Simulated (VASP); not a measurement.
# LuAgO2 (R-3m) in VASP: single point with r2SCAN

Aim: the single point of LuAgO2 with r2SCAN.

Everything below comes from runs of VASP 6.6.1. Logs are shortened: lines on timing, memory, paths and dates and some standing lists are left out, and cuts for length are marked.

**1. The cell of the first run**

It takes space group R-3m (No. 166, trigonal). Conventional cell: a = 3.374 Å, b = 3.374 Å, c = 18.590 Å, α = 90.00°, β = 90.00°, γ = 120.00°. Within 2.9 Å of Lu (site symmetry -3m) lie 6 O at 2.20 Å. Within 2.7 Å of Ag (site symmetry -3m) lie 2 O at 2.07 Å. Within 2.7 Å of O (site symmetry 3m) lie 1 Ag at 2.07 Å and 3 Lu at 2.20 Å.

**2. Single point, r2SCAN**

POSCAR

```
LuAgO2
1.0
    1.6868020000      0.9738760000      6.1966310000
   -1.6868020000      0.9738760000      6.1966310000
    0.0000000000     -1.9477510000      6.1966310000
Lu Ag O
1 1 2
Direct
    0.5000000000      0.5000000000      0.5000000000
    0.0000000000      0.0000000000      0.0000000000
    0.8889000000      0.8889000000      0.8889000000
    0.1111000000      0.1111000000      0.1111000000
```

INCAR.step1

```
SYSTEM = LuAgO2
  ALGO = Normal
  EDIFF = 1E-4
  ENCUT = 520
  GGA = PE
  ISMEAR = 0
  LASPH = .TRUE.
  LCHARG = .FALSE.
  LREAL = .FALSE.
  LWAVE = .TRUE.
  NBANDS = 32
  NELM = 60
  PREC = Accurate
  SIGMA = 0.01
```

INCAR.step2

```
SYSTEM = LuAgO2
  ALGO = Normal
  EDIFF = 1E-7
  ENCUT = 520
  ISIF = 2
  ISMEAR = 0
  ISTART = 1
  LASPH = .TRUE.
  LCHARG = .FALSE.
  LMIXTAU = .TRUE.
  LREAL = .FALSE.
  LWAVE = .FALSE.
  METAGGA = R2SCAN
  NBANDS = 32
  NELM = 60
  PREC = Accurate
  SIGMA = 0.01
```

KPOINTS

```
k-points
0
G
  8 8 8
  0 0 0
```

Potentials or basis: VASP PAW PBE potentials, release 64 (Lu, Ag, O).

Command:

```sh
$ cat potpaw_PBE.64/Lu/POTCAR potpaw_PBE.64/Ag/POTCAR potpaw_PBE.64/O/POTCAR > POTCAR
$ cp INCAR.step1 INCAR
$ mpirun -np 1 vasp_std > vasp.out
$ cp INCAR.step2 INCAR
$ mpirun -np 1 vasp_std > vasp.out
```

OUTCAR:

```text
SYSTEM = LuAgO2
   EDIFF = 1E-7
   ENCUT = 520
   ISIF = 2
   ISMEAR = 0
   ISTART = 1
   LASPH = .TRUE.
   LREAL = .FALSE.
   METAGGA = R2SCAN
   NELM = 60
   PREC = Accurate

 ion  position               nearest neighbor table
   1  0.500  0.500  0.500-   4 2.20   4 2.20   3 2.20   3 2.20   4 2.20   3 2.20   2 3.66   2 3.66
                             2 3.66   2 3.66   2 3.66   2 3.66
   2  0.000  0.000  0.000-   3 2.07   4 2.07   1 3.66   1 3.66   1 3.66   1 3.66   1 3.66   1 3.66

   3  0.889  0.889  0.889-   2 2.07   1 2.20   1 2.20   1 2.20
   4  0.111  0.111  0.111-   2 2.07   1 2.20   1 2.20   1 2.20

  LATTYP: Found a trigonal (rhomboedric) cell.
 ALAT       =     6.4955347125
 COS(alpha) =     0.8651259328

  Lattice vectors:

 A1 = (   1.6868020000,   0.9738760000,   6.1966310000)
 A2 = (  -1.6868020000,   0.9738760000,   6.1966310000)
 A3 = (   0.0000000000,  -1.9477510000,   6.1966310000)

Analysis of symmetry for initial positions (statically):
=====================================================================
 Subroutine PRICEL returns:
 Original cell was already a primitive cell.

 Routine SETGRP: Setting up the symmetry group for a
 trigonal (rhombohedral) supercell.

 Subroutine GETGRP returns: Found 12 space group operations
 (whereof 12 operations were pure point group operations)
 out of a pool of 12 trial point group operations.

The static configuration has the point symmetry D_3d.

Analysis of symmetry for dynamics (positions and initial velocities):
=====================================================================
 Subroutine PRICEL returns:
 Original cell was already a primitive cell.

 Routine SETGRP: Setting up the symmetry group for a
 trigonal (rhombohedral) supercell.

 Subroutine GETGRP returns: Found 12 space group operations
 (whereof 12 operations were pure point group operations)
 out of a pool of 12 trial point group operations.

The dynamic configuration has the point symmetry D_3d.

 Subroutine INISYM returns: Found 12 space group operations
 (whereof 12 operations are pure point group operations),
 and found     1 'primitive' translations

----------------------------------------------------------------------------------------

                                     Primitive cell

  volume of cell :      61.0766

  direct lattice vectors                    reciprocal lattice vectors
     1.686802000  0.973876000  6.196631000     0.296418904  0.171137520  0.053792662
    -1.686802000  0.973876000  6.196631000    -0.296418904  0.171137520  0.053792662
     0.000000000 -1.947751000  6.196631000     0.000000000 -0.342275041  0.053792690

  length of vectors
     6.495534712  6.495534712  6.495534598     0.346476360  0.346476360  0.346476344

  position of ions in fractional coordinates (direct lattice)
     0.500000000  0.500000000  0.500000000
     0.000000000  0.000000000  0.000000000
     0.888900000  0.888900000  0.888900000
     0.111100000  0.111100000  0.111100000

  ion indices of the primitive-cell ions
   primitive index   ion index
                 1           1
                 2           2
                 3           3
                 4           4

----------------------------------------------------------------------------------------

 KPOINTS: k-points

Automatic generation of k-mesh.
 Grid dimensions read from file:
 generate k-points for:    8    8    8

 Generating k-lattice:

  Cartesian coordinates                     Fractional coordinates (reciprocal lattice)
     0.037052363  0.021392190  0.006724083     0.125000000  0.000000000  0.000000000
    -0.037052363  0.021392190  0.006724083     0.000000000  0.125000000  0.000000000
     0.000000000 -0.042784380  0.006724086    -0.000000000 -0.000000000  0.125000000

  Length of vectors
     0.043309545  0.043309545  0.043309543

  Shift w.r.t. Gamma in fractional coordinates (k-lattice)
     0.000000000  0.000000000  0.000000000

 Subroutine IBZKPT returns following result:
 ===========================================

 Found     65 irreducible k-points:

 Following reciprocal coordinates:
            Coordinates               Weight
  0.000000  0.000000  0.000000      1.000000
  0.125000  0.000000  0.000000      6.000000
  0.250000  0.000000  0.000000      6.000000
  0.375000  0.000000  0.000000      6.000000
  0.500000  0.000000  0.000000      3.000000
  0.125000  0.125000  0.000000      6.000000
[... 16 lines left out ...]
  0.250000  0.125000  0.125000      6.000000
  0.375000  0.125000  0.125000      6.000000
 [... further k-points ...]
   k-points           NKPTS =     65   k-points in BZ     NKDIM =     65   number of bands    NBANDS=     32
   number of dos      NEDOS =    301   number of ions     NIONS =      4
   total plane-waves  NPLWV = 110592
   dimension x,y,z NGX =    48 NGY =   48 NGZ =   48
   dimension x,y,z NGXF=    96 NGYF=   96 NGZF=   96
   ions per type =               1   1   2
   NGX,Y,Z   is equivalent  to a cutoff of  12.29, 12.29, 12.29 a.u.
   NGXF,Y,Z  is equivalent  to a cutoff of  24.57, 24.57, 24.57 a.u.
 SYSTEM =  LuAgO2
   PREC   = accura    normal or accurate (medium, high low for compatibility)
   ISTART =      1    job   : 0-new  1-cont  2-samecut
   ICHARG =      0    charge: 1-file 2-atom 10-const
   ISPIN  =      1    spin polarized calculation?
   LNONCOLLINEAR =      F non collinear calculations
   LSORBIT =      F    spin-orbit coupling
   LASPH  =      T    aspherical Exc in radial PAW
   ENCUT  =  520.0 eV  38.22 Ry    6.18 a.u.  12.08 12.08 12.08*2*pi/ulx,y,z
   NELM   =     60;   NELMIN=  2; NELMDL=  0     # of ELM steps
   EDIFF  = 0.1E-06   stopping-criterion for ELM
   LREAL  =      F    real-space projection
   EDIFFG = 0.1E-05   stopping-criterion for IOM
   NSW    =      0    number of steps for IOM
   IBRION =     -1    ionic relax: 0-MD 1-quasi-New 2-CG
   NFREE  =      0    steps in history (QN), initial steepest desc. (CG)
   ISIF   =      2    stress and relaxation
   ISYM   =      2    0-nonsym 1-usesym 2-fastsym
   POTIM  = 0.5000    time-step for ionic-motion
   TEBEG  =    0.0;   TEEND  =   0.0 temperature during run
   PSTRESS=    0.0 pullay stress
   NELECT =      48.0000    total number of electrons
   NUPDOWN=      -1.0000    fix difference up-down
   EMIN   =  10.00;   EMAX   =-10.00  energy-range for DOS
   EFERMI =   0.00;   METHOD = LEGACY
   ISMEAR =     0;   SIGMA  =   0.01  broadening in eV -4-tet -1-fermi 0-gaus
   EFERMI_NEDOS =   21; number of points for ismear=-14 and -15
   IALGO  =     38    algorithm
   IMIX   =      4    mixing-type and parameters
     AMIX     =   0.40;   BMIX     =  1.00
     AMIX_MAG =   1.60;   BMIX_MAG =  1.00
  volume/ion in A,a.u.               =      15.27       103.04
  Fermi-wavevector in a.u.,A,eV,Ry     =   1.510766  2.854933 31.054108  2.282413
  Thomas-Fermi vector in A             =   2.620912
   LORBIT       =      0    0 simple, 1 ext, 2 COOP (PROOUT), +10 PAW based schemes
   METAGGA = R2SCAN    functional components
   LHFCALC =     F    Hartree Fock is set to
   AEXX    =    0.0000 exact exchange contribution
   IVDW    =     0    specifies the selected vdW correction
   LEPSILON=     F    determine dielectric tensor
   LRPA    =     F    only Hartree local field effects (RPA)
 non-spin polarized calculation
 Gauss-broadening in eV      SIGMA  =   0.01
  energy-cutoff  :      520.00
  volume of cell :       61.08
 maximum number of plane-waves:      1673
   NGX = 25   NGY = 25   NGZ = 25

 number of electron      48.0000007 magnetization

 Free energy of the ion-electron system (eV)
  ---------------------------------------------------
  ext. energy  EPLUGINS =         0.00000000
  ---------------------------------------------------
  free energy    TOTEN  =       -81.26326105 eV

  energy without entropy =      -81.26326105  energy(sigma->0) =      -81.26326105

 E-fermi :   2.4825     XC(G=0): -11.6489

 val. band max:        2.3569532665   @ k =   0.5000   0.0000   0.0000
 cond. band min:       4.8523626089   @ k =   0.0000   0.0000   0.0000
 fundamental gap:      2.4954093424
 Fermi energy:         2.4824741285

 k-point     1 :       0.0000    0.0000    0.0000
  band No.  band energies     occupation
      1     -52.7933      2.00000
      2     -23.2828      2.00000
      3     -22.6685      2.00000
      4     -22.6685      2.00000
      5     -16.3801      2.00000
      6     -14.9556      2.00000
[... 24 lines left out ...]
     31      13.7164      0.00000
     32      13.7164      0.00000

 k-point     2 :       0.1250    0.0000    0.0000
  band No.  band energies     occupation
      1     -52.7880      2.00000
      2     -23.2435      2.00000
      3     -22.8312      2.00000
      4     -22.6910      2.00000
      5     -16.1679      2.00000
      6     -15.0639      2.00000
[... 24 lines left out ...]
     31      13.7417      0.00000
     32      13.8340      0.00000

 k-point     3 :       0.2500    0.0000    0.0000
  band No.  band energies     occupation
      1     -52.7754      2.00000
      2     -23.2212      2.00000
      3     -23.1113      2.00000
      4     -22.7448      2.00000
      5     -15.7435      2.00000
      6     -15.2694      2.00000
[... 24 lines left out ...]
     31      13.8618      0.00000
     32      13.9209      0.00000

 k-point     4 :       0.3750    0.0000    0.0000
  band No.  band energies     occupation
      1     -52.7627      2.00000
      2     -23.5210      2.00000
      3     -23.0245      2.00000
      4     -22.7978      2.00000
      5     -15.7337      2.00000
      6     -15.0929      2.00000
[... 654 lines left out ...]
     31      13.6842      0.00000
     32      13.6842      0.00000

 k-point    23 :       0.2500    0.1250    0.1250
  band No.  band energies     occupation
      1     -52.7880      2.00000
      2     -23.2445      2.00000
      3     -22.8310      2.00000
      4     -22.6910      2.00000
      5     -16.1366      2.00000
      6     -15.1023      2.00000
[... 24 lines left out ...]
     31      13.6875      0.00000
     32      13.8163      0.00000

 k-point    24 :       0.3750    0.1250    0.1250
  band No.  band energies     occupation
      1     -52.7754      2.00000
      2     -23.2218      2.00000
      3     -23.1112      2.00000
      4     -22.7448      2.00000
      5     -15.6870      2.00000
      6     -15.3313      2.00000
[... 24 lines left out ...]
     31      13.7758      0.00000
     32      13.8264      0.00000

 [... further k-points ...]

------------------------ aborting loop because EDIFF is reached ----------------------------------------

  FORCE on cell =-STRESS in cart. coord.  units (eV):
  Direction    XX          YY          ZZ          XY          YZ          ZX
  --------------------------------------------------------------------------------------
  -------------------------------------------------------------------------------------
  Total        1.7002262      1.7002265      1.1523496      0.0000000      0.0000001      0.0000000
  in kB       44.6008138     44.6008209     30.2287591      0.0000000      0.0000016      0.0000000
  external PRESSURE =      39.8101313 kB  Pullay stress =       0.0000000 kB

 VOLUME and BASIS-vectors are now :
 -----------------------------------------------------------------------------
  energy-cutoff  :      520.00
  volume of cell :       61.08
      direct lattice vectors                 reciprocal lattice vectors
     1.686802000  0.973876000  6.196631000     0.296418904  0.171137520  0.053792662
    -1.686802000  0.973876000  6.196631000    -0.296418904  0.171137520  0.053792662
     0.000000000 -1.947751000  6.196631000     0.000000000 -0.342275041  0.053792690

 POSITION                                       TOTAL-FORCE (eV/Angst)
 -----------------------------------------------------------------------------------
      0.00000      0.00000      9.29495         0.000000      0.000000     -0.000000
      0.00000      0.00000      0.00000         0.000000      0.000000     -0.000000
      0.00000      0.00000     16.52456         0.000000      0.000000      0.448654
      0.00000      0.00000      2.06534         0.000000     -0.000000     -0.448654
 -----------------------------------------------------------------------------------
    total drift:                                0.000000     -0.000000      0.000000

  FREE ENERGIE OF THE ION-ELECTRON SYSTEM (eV)
  ---------------------------------------------------
  free  energy   TOTEN  =       -81.2632610475 eV

  energy  without entropy=      -81.2632610475  energy(sigma->0) =      -81.26326105
```

Run time: 25 min. Hardware: 1 thread of Intel Xeon Platinum 8259CL at 2.50GHz (Skylake/Cascade Lake), shared host; peak memory 0.47 GiB.

Results:

```
Free energy            : -81.2633 eV
Pressure               : 4.0 GPa
Largest force          : 0.449 eV/Å
Band gap on the k mesh : 2.50 eV (least direct gap 3.24 eV)
```

Forces on the atoms (eV/Å):
```
Lu   0.000  0.000  0.000
Ag   0.000  0.000  0.000
O    0.000  0.000  0.449
O    0.000  0.000 -0.449
```

Caveat: the cell stands under pressure; the PAW data sets were made with another functional, which shifts forces and pressure a little; spin-orbit coupling is left out, which moves the levels of the heavy elements. A k mesh can miss the band edges.
